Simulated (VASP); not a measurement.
# AlN (F-43m) in VASP: single point with B3LYP

Aim: the single point of AlN with B3LYP.

Everything below comes from runs of VASP 6.6.1. Logs are shortened: lines on timing, memory, paths and dates and some standing lists are left out, and cuts for length are marked.

**1. The cell of the first run**

The structure is cubic, space group F-43m (No. 216). Conventional cell: a = 4.368 Å, b = 4.368 Å, c = 4.368 Å, α = 90.00°, β = 90.00°, γ = 90.00°. Within 2.5 Å of Al (site symmetry -43m) lie 4 N at 1.89 Å. N (site symmetry -43m) has 4 Al at 1.89 Å within 2.5 Å.

**2. Single point, B3LYP**

POSCAR

```
AlN
1.0
    0.0000000000      2.1839935596      2.1839935596
    2.1839935596      0.0000000000      2.1839935596
    2.1839935596      2.1839935596      0.0000000000
Al N
1 1
Direct
    0.0000000000      0.0000000000      0.0000000000
    0.7500000000      0.7500000000      0.7500000000
```

INCAR.step1

```
PREC     = Accurate       # precision mode
ENCUT    = 520            # plane-wave cutoff, eV
EDIFF    = 1E-5           # SCF threshold, eV
ISMEAR   = 0              # smearing method
SIGMA    = 0.02           # smearing width, eV
LREAL    = F              # projectors in reciprocal space
LASPH    = T              # aspherical terms in the spheres
NELM     = 60             # most SCF steps
ALGO     = Normal         # electronic algorithm
ISIF     = 2              # what is computed and relaxed
LWAVE    = T              # write WAVECAR
NBANDS   = 11             # bands
GGA      = PE             # functional
LUSENCCL = F
```

INCAR.step2

```
PREC     = Accurate       # precision mode
ENCUT    = 520            # plane-wave cutoff, eV
EDIFF    = 1E-7           # SCF threshold, eV
ISMEAR   = 0              # smearing method
SIGMA    = 0.02           # smearing width, eV
LREAL    = F              # projectors in reciprocal space
LASPH    = T              # aspherical terms in the spheres
NELM     = 60             # most SCF steps
ALGO     = Normal         # electronic algorithm
ISIF     = 2              # what is computed and relaxed
LWAVE    = F              # write WAVECAR
LCHARG   = T              # write CHGCAR
GGA      = B3             # functional
LHFCALC  = T              # exact exchange
AEXX     = 0.2            # exact-exchange fraction
AGGAX    = 0.72         
AGGAC    = 0.81         
ALDAC    = 0.19         
PRECFOCK = Normal       
LELF     = T              # ELF
LVHAR    = T            
NBANDS   = 11             # bands
ISTART   = 1            
LUSENCCL = F
```

KPOINTS

```
Automatic mesh
0
Gamma
  6 6 6
```

Potentials or basis: VASP PAW PBE potentials, release 64 (Al, N).

The run is started by

```console
cat potpaw_PBE.64/Al/POTCAR potpaw_PBE.64/N/POTCAR > POTCAR
cp INCAR.step1 INCAR
mpirun -np 1 vasp_std > vasp.out
cp INCAR.step2 INCAR
mpirun -np 1 vasp_std > vasp.out
```

OUTCAR:

```text
PREC = Accurate
   ENCUT = 520
   EDIFF = 1E-7
   ISMEAR = 0
   LREAL = F
   LASPH = T
   NELM = 60
   ISIF = 2
   GGA = B3
   LHFCALC = T
   AEXX = 0.2
   PRECFOCK = Normal
   ISTART = 1

 ion  position               nearest neighbor table
   1  0.000  0.000  0.000-   2 1.89   2 1.89   2 1.89   2 1.89
   2  0.750  0.750  0.750-   1 1.89   1 1.89   1 1.89   1 1.89

  LATTYP: Found a face centered cubic cell.
 ALAT       =     4.3679871192

  Lattice vectors:

 A1 = (   0.0000000000,   2.1839935596,   2.1839935596)
 A2 = (   2.1839935596,   0.0000000000,   2.1839935596)
 A3 = (   2.1839935596,   2.1839935596,   0.0000000000)

Analysis of symmetry for initial positions (statically):
=====================================================================
 Subroutine PRICEL returns:
 Original cell was already a primitive cell.

 Routine SETGRP: Setting up the symmetry group for a
 face centered cubic supercell.

 Subroutine GETGRP returns: Found 24 space group operations
 (whereof 24 operations were pure point group operations)
 out of a pool of 48 trial point group operations.

The static configuration has the point symmetry T_d .

Analysis of symmetry for dynamics (positions and initial velocities):
=====================================================================
 Subroutine PRICEL returns:
 Original cell was already a primitive cell.

 Routine SETGRP: Setting up the symmetry group for a
 face centered cubic supercell.

 Subroutine GETGRP returns: Found 24 space group operations
 (whereof 24 operations were pure point group operations)
 out of a pool of 48 trial point group operations.

The dynamic configuration has the point symmetry T_d .

 Subroutine INISYM returns: Found 24 space group operations
 (whereof 24 operations are pure point group operations),
 and found     1 'primitive' translations

----------------------------------------------------------------------------------------

                                     Primitive cell

  volume of cell :      20.8345

  direct lattice vectors                    reciprocal lattice vectors
     0.000000000  2.183993560  2.183993560    -0.228938404  0.228938404  0.228938404
     2.183993560  0.000000000  2.183993560     0.228938404 -0.228938404  0.228938404
     2.183993560  2.183993560  0.000000000     0.228938404  0.228938404 -0.228938404

  length of vectors
     3.088633312  3.088633312  3.088633312     0.396532948  0.396532948  0.396532948

  position of ions in fractional coordinates (direct lattice)
     0.000000000  0.000000000  0.000000000
     0.750000000  0.750000000  0.750000000

  ion indices of the primitive-cell ions
   primitive index   ion index
                 1           1
                 2           2

----------------------------------------------------------------------------------------

 KPOINTS: Automatic mesh

Automatic generation of k-mesh.
 Grid dimensions read from file:
 generate k-points for:    6    6    6

 Generating k-lattice:

  Cartesian coordinates                     Fractional coordinates (reciprocal lattice)
    -0.038156401  0.038156401  0.038156401     0.166666667  0.000000000  0.000000000
     0.038156401 -0.038156401  0.038156401     0.000000000  0.166666667  0.000000000
     0.038156401  0.038156401 -0.038156401     0.000000000  0.000000000  0.166666667

  Length of vectors
     0.066088825  0.066088825  0.066088825

  Shift w.r.t. Gamma in fractional coordinates (k-lattice)
     0.000000000  0.000000000  0.000000000

 Subroutine IBZKPT returns following result:
 ===========================================

 Found     16 irreducible k-points:

 Following reciprocal coordinates:
            Coordinates               Weight
  0.000000  0.000000  0.000000      1.000000
  0.166667  0.000000  0.000000      8.000000
  0.333333  0.000000  0.000000      8.000000
  0.500000  0.000000  0.000000      4.000000
  0.166667  0.166667  0.000000      6.000000
  0.333333  0.166667  0.000000     24.000000
[... 8 lines left out ...]
 -0.333333  0.333333  0.166667     24.000000
 -0.333333  0.500000  0.166667     12.000000
   k-points           NKPTS =     16   k-points in BZ     NKDIM =    216   number of bands    NBANDS=     11
   number of dos      NEDOS =    301   number of ions     NIONS =      2
   total plane-waves  NPLWV =  13824
   dimension x,y,z NGX =    24 NGY =   24 NGZ =   24
   dimension x,y,z NGXF=    48 NGYF=   48 NGZF=   48
   ions per type =               1   1
   NGX,Y,Z   is equivalent  to a cutoff of  12.92, 12.92, 12.92 a.u.
   NGXF,Y,Z  is equivalent  to a cutoff of  25.84, 25.84, 25.84 a.u.
 SYSTEM =  unknown system
   PREC   = accura    normal or accurate (medium, high low for compatibility)
   ISTART =      1    job   : 0-new  1-cont  2-samecut
   ICHARG =      0    charge: 1-file 2-atom 10-const
   ISPIN  =      1    spin polarized calculation?
   LNONCOLLINEAR =      F non collinear calculations
   LSORBIT =      F    spin-orbit coupling
   LASPH  =      T    aspherical Exc in radial PAW
   ENCUT  =  520.0 eV  38.22 Ry    6.18 a.u.   5.74  5.74  5.74*2*pi/ulx,y,z
   NELM   =     60;   NELMIN=  2; NELMDL=  0     # of ELM steps
   EDIFF  = 0.1E-06   stopping-criterion for ELM
   LREAL  =      F    real-space projection
   EDIFFG = 0.1E-05   stopping-criterion for IOM
   NSW    =      0    number of steps for IOM
   IBRION =     -1    ionic relax: 0-MD 1-quasi-New 2-CG
   NFREE  =      0    steps in history (QN), initial steepest desc. (CG)
   ISIF   =      2    stress and relaxation
   ISYM   =      3    0-nonsym 1-usesym 2-fastsym
   POTIM  = 0.5000    time-step for ionic-motion
   TEBEG  =    0.0;   TEEND  =   0.0 temperature during run
   PSTRESS=    0.0 pullay stress
   NELECT =       8.0000    total number of electrons
   NUPDOWN=      -1.0000    fix difference up-down
   EMIN   =  10.00;   EMAX   =-10.00  energy-range for DOS
   EFERMI =   0.00;   METHOD = LEGACY
   ISMEAR =     0;   SIGMA  =   0.02  broadening in eV -4-tet -1-fermi 0-gaus
   EFERMI_NEDOS =   21; number of points for ismear=-14 and -15
   IALGO  =     38    algorithm
   IMIX   =      1    mixing-type and parameters
     AMIX     =   0.40;   BMIX     =  1.00
     AMIX_MAG =   1.60;   BMIX_MAG =  1.00
  volume/ion in A,a.u.               =      10.42        70.30
  Fermi-wavevector in a.u.,A,eV,Ry     =   1.189899  2.248583 19.263943  1.415860
  Thomas-Fermi vector in A             =   2.325996
   LORBIT       =      0    0 simple, 1 ext, 2 COOP (PROOUT), +10 PAW based schemes
   GGA     = B3    functional components
   LHFCALC =     T    Hartree Fock is set to
   PRECFOCK=normal    Normal, Fast or Accurate (Low or Medium for compatibility)
   ENCUT4O =  -1.0   cutoff for four orbital integrals eV
   NKREDX  =     1    reduce k-point grid by
   NKREDY  =     1    reduce k-point grid by
   NKREDZ  =     1    reduce k-point grid by
   AEXX    =    0.2000 exact exchange contribution
   HFSCREEN=    0.0000 screening length (either q_TF or 0.3 A-1)
   HFSCREENC=   0.0000 screening length for correlation (either q_TF or 0.3 A-1)
   ENCUTFOCK=  -1.0 apply spherical cutoff to Coloumb kernel
   IVDW    =     0    specifies the selected vdW correction
   LEPSILON=     F    determine dielectric tensor
   LRPA    =     F    only Hartree local field effects (RPA)
 non-spin polarized calculation
 Gauss-broadening in eV      SIGMA  =   0.02
  energy-cutoff  :      520.00
  volume of cell :       20.83
 maximum number of plane-waves:       568
  NGX = 18; NGY = 18; NGZ = 18

 number of electron       8.0000000 magnetization

 Free energy of the ion-electron system (eV)
  ---------------------------------------------------
  ext. energy  EPLUGINS =         0.00000000
  ---------------------------------------------------
  free energy    TOTEN  =       -16.86397732 eV

  energy without entropy =      -16.86397732  energy(sigma->0) =      -16.86397732

 E-fermi :   5.2846     XC(G=0):  -8.6654

 val. band max:        5.1102851624   @ k =   0.0000   0.0000   0.0000
 cond. band min:      10.3710864966   @ k =   0.5000   0.5000   0.0000
 fundamental gap:      5.2608013342
 Fermi energy:         5.2846249896

 k-point     1 :       0.0000    0.0000    0.0000
  band No.  band energies     occupation
      1     -10.9776      2.00000
      2       5.1103      2.00000
      3       5.1103      2.00000
      4       5.1103      2.00000
      5      11.2869      0.00000
      6      19.7110      0.00000
      7      19.7110      0.00000
      8      19.7110      0.00000
      9      25.0733      0.00000
     10      25.0733      0.00000
     11      26.6055      0.00000

 k-point     2 :       0.1667    0.0000    0.0000
  band No.  band energies     occupation
      1     -10.5610      2.00000
      2       3.2165      2.00000
      3       4.9660      2.00000
      4       4.9660      2.00000
      5      12.7219      0.00000
      6      18.8408      0.00000
      7      19.9076      0.00000
      8      19.9076      0.00000
      9      23.2383      0.00000
     10      23.2383      0.00000
     11      25.1558      0.00000

 k-point     3 :       0.3333    0.0000    0.0000
  band No.  band energies     occupation
      1      -9.5322      2.00000
      2       0.3432      2.00000
      3       4.7046      2.00000
      4       4.7046      2.00000
      5      14.1574      0.00000
      6      17.7340      0.00000
      7      18.9171      0.00000
      8      18.9171      0.00000
      9      24.8164      0.00000
     10      24.9341      0.00000
     11      24.9341      0.00000
[... 155 lines left out ...]
 k-point    15 :      -0.3333    0.3333    0.1667
  band No.  band energies     occupation
      1      -8.3230      2.00000
      2       0.2509      2.00000
      3       2.0148      2.00000
      4       3.3892      2.00000
      5      13.6555      0.00000
      6      17.2964      0.00000
      7      19.3838      0.00000
      8      20.4302      0.00000
      9      24.2160      0.00000
     10      26.1055      0.00000
     11      31.6680      0.00000

 k-point    16 :      -0.3333    0.5000    0.1667
  band No.  band energies     occupation
      1      -8.1350      2.00000
      2       0.5384      2.00000
      3       2.1732      2.00000
      4       2.5340      2.00000
      5      12.3363      0.00000
      6      17.5069      0.00000
      7      20.3221      0.00000
      8      20.4338      0.00000
      9      24.0565      0.00000
     10      27.7424      0.00000
     11      32.2443      0.00000

------------------------ aborting loop because EDIFF is reached ----------------------------------------

  FORCE on cell =-STRESS in cart. coord.  units (eV):
  Direction    XX          YY          ZZ          XY          YZ          ZX
  --------------------------------------------------------------------------------------
  -------------------------------------------------------------------------------------
  Total        0.4053224      0.4053224      0.4053224      0.0000000      0.0000000      0.0000000
  in kB       31.1693089     31.1693089     31.1693089      0.0000000      0.0000000      0.0000000
  external PRESSURE =      31.1693089 kB  Pullay stress =       0.0000000 kB

 VOLUME and BASIS-vectors are now :
 -----------------------------------------------------------------------------
  energy-cutoff  :      520.00
  volume of cell :       20.83
      direct lattice vectors                 reciprocal lattice vectors
     0.000000000  2.183993560  2.183993560    -0.228938404  0.228938404  0.228938404
     2.183993560  0.000000000  2.183993560     0.228938404 -0.228938404  0.228938404
     2.183993560  2.183993560  0.000000000     0.228938404  0.228938404 -0.228938404

 POSITION                                       TOTAL-FORCE (eV/Angst)
 -----------------------------------------------------------------------------------
      0.00000      0.00000      0.00000         0.000000      0.000000      0.000000
      3.27599      3.27599      3.27599        -0.000000     -0.000000     -0.000000
 -----------------------------------------------------------------------------------
    total drift:                               -0.000000     -0.000000     -0.000000

  FREE ENERGIE OF THE ION-ELECTRON SYSTEM (eV)
  ---------------------------------------------------
  free  energy   TOTEN  =       -16.8639773229 eV

  energy  without entropy=      -16.8639773229  energy(sigma->0) =      -16.86397732
```

Run time: 3.3 min. Hardware: 1 × NVIDIA H100 80GB with 1 thread of AMD EPYC 7R13 (Zen 3), shared host; peak memory 1.2 GiB.

Results:

| Quantity | Value |
| --- | --- |
| Free energy | -16.8640 eV |
| Pressure | 3.1 GPa |
| Band gap on the k mesh | 5.26 eV, indirect (least direct gap 6.18 eV) |

Levels at points of the mesh, in eV from the valence-band top:
| k point | band 2 | band 3 | band 4 | band 5 | band 6 | band 7 |
| --- | --- | --- | --- | --- | --- | --- |
| (0.00, 0.00, 0.00) | 0.00 | 0.00 | 0.00 | 6.18 | 14.60 | 14.60 |
| (0.50, 0.00, 0.00) | -6.15 | -0.52 | -0.52 | 9.38 | 12.19 | 13.20 |
| (0.50, 0.50, 0.00) | -5.19 | -1.90 | -1.90 | 5.26 | 10.59 | 16.37 |

Caveat: the PAW data sets were made with another functional, which shifts forces and pressure a little. A k mesh can miss the band edges.
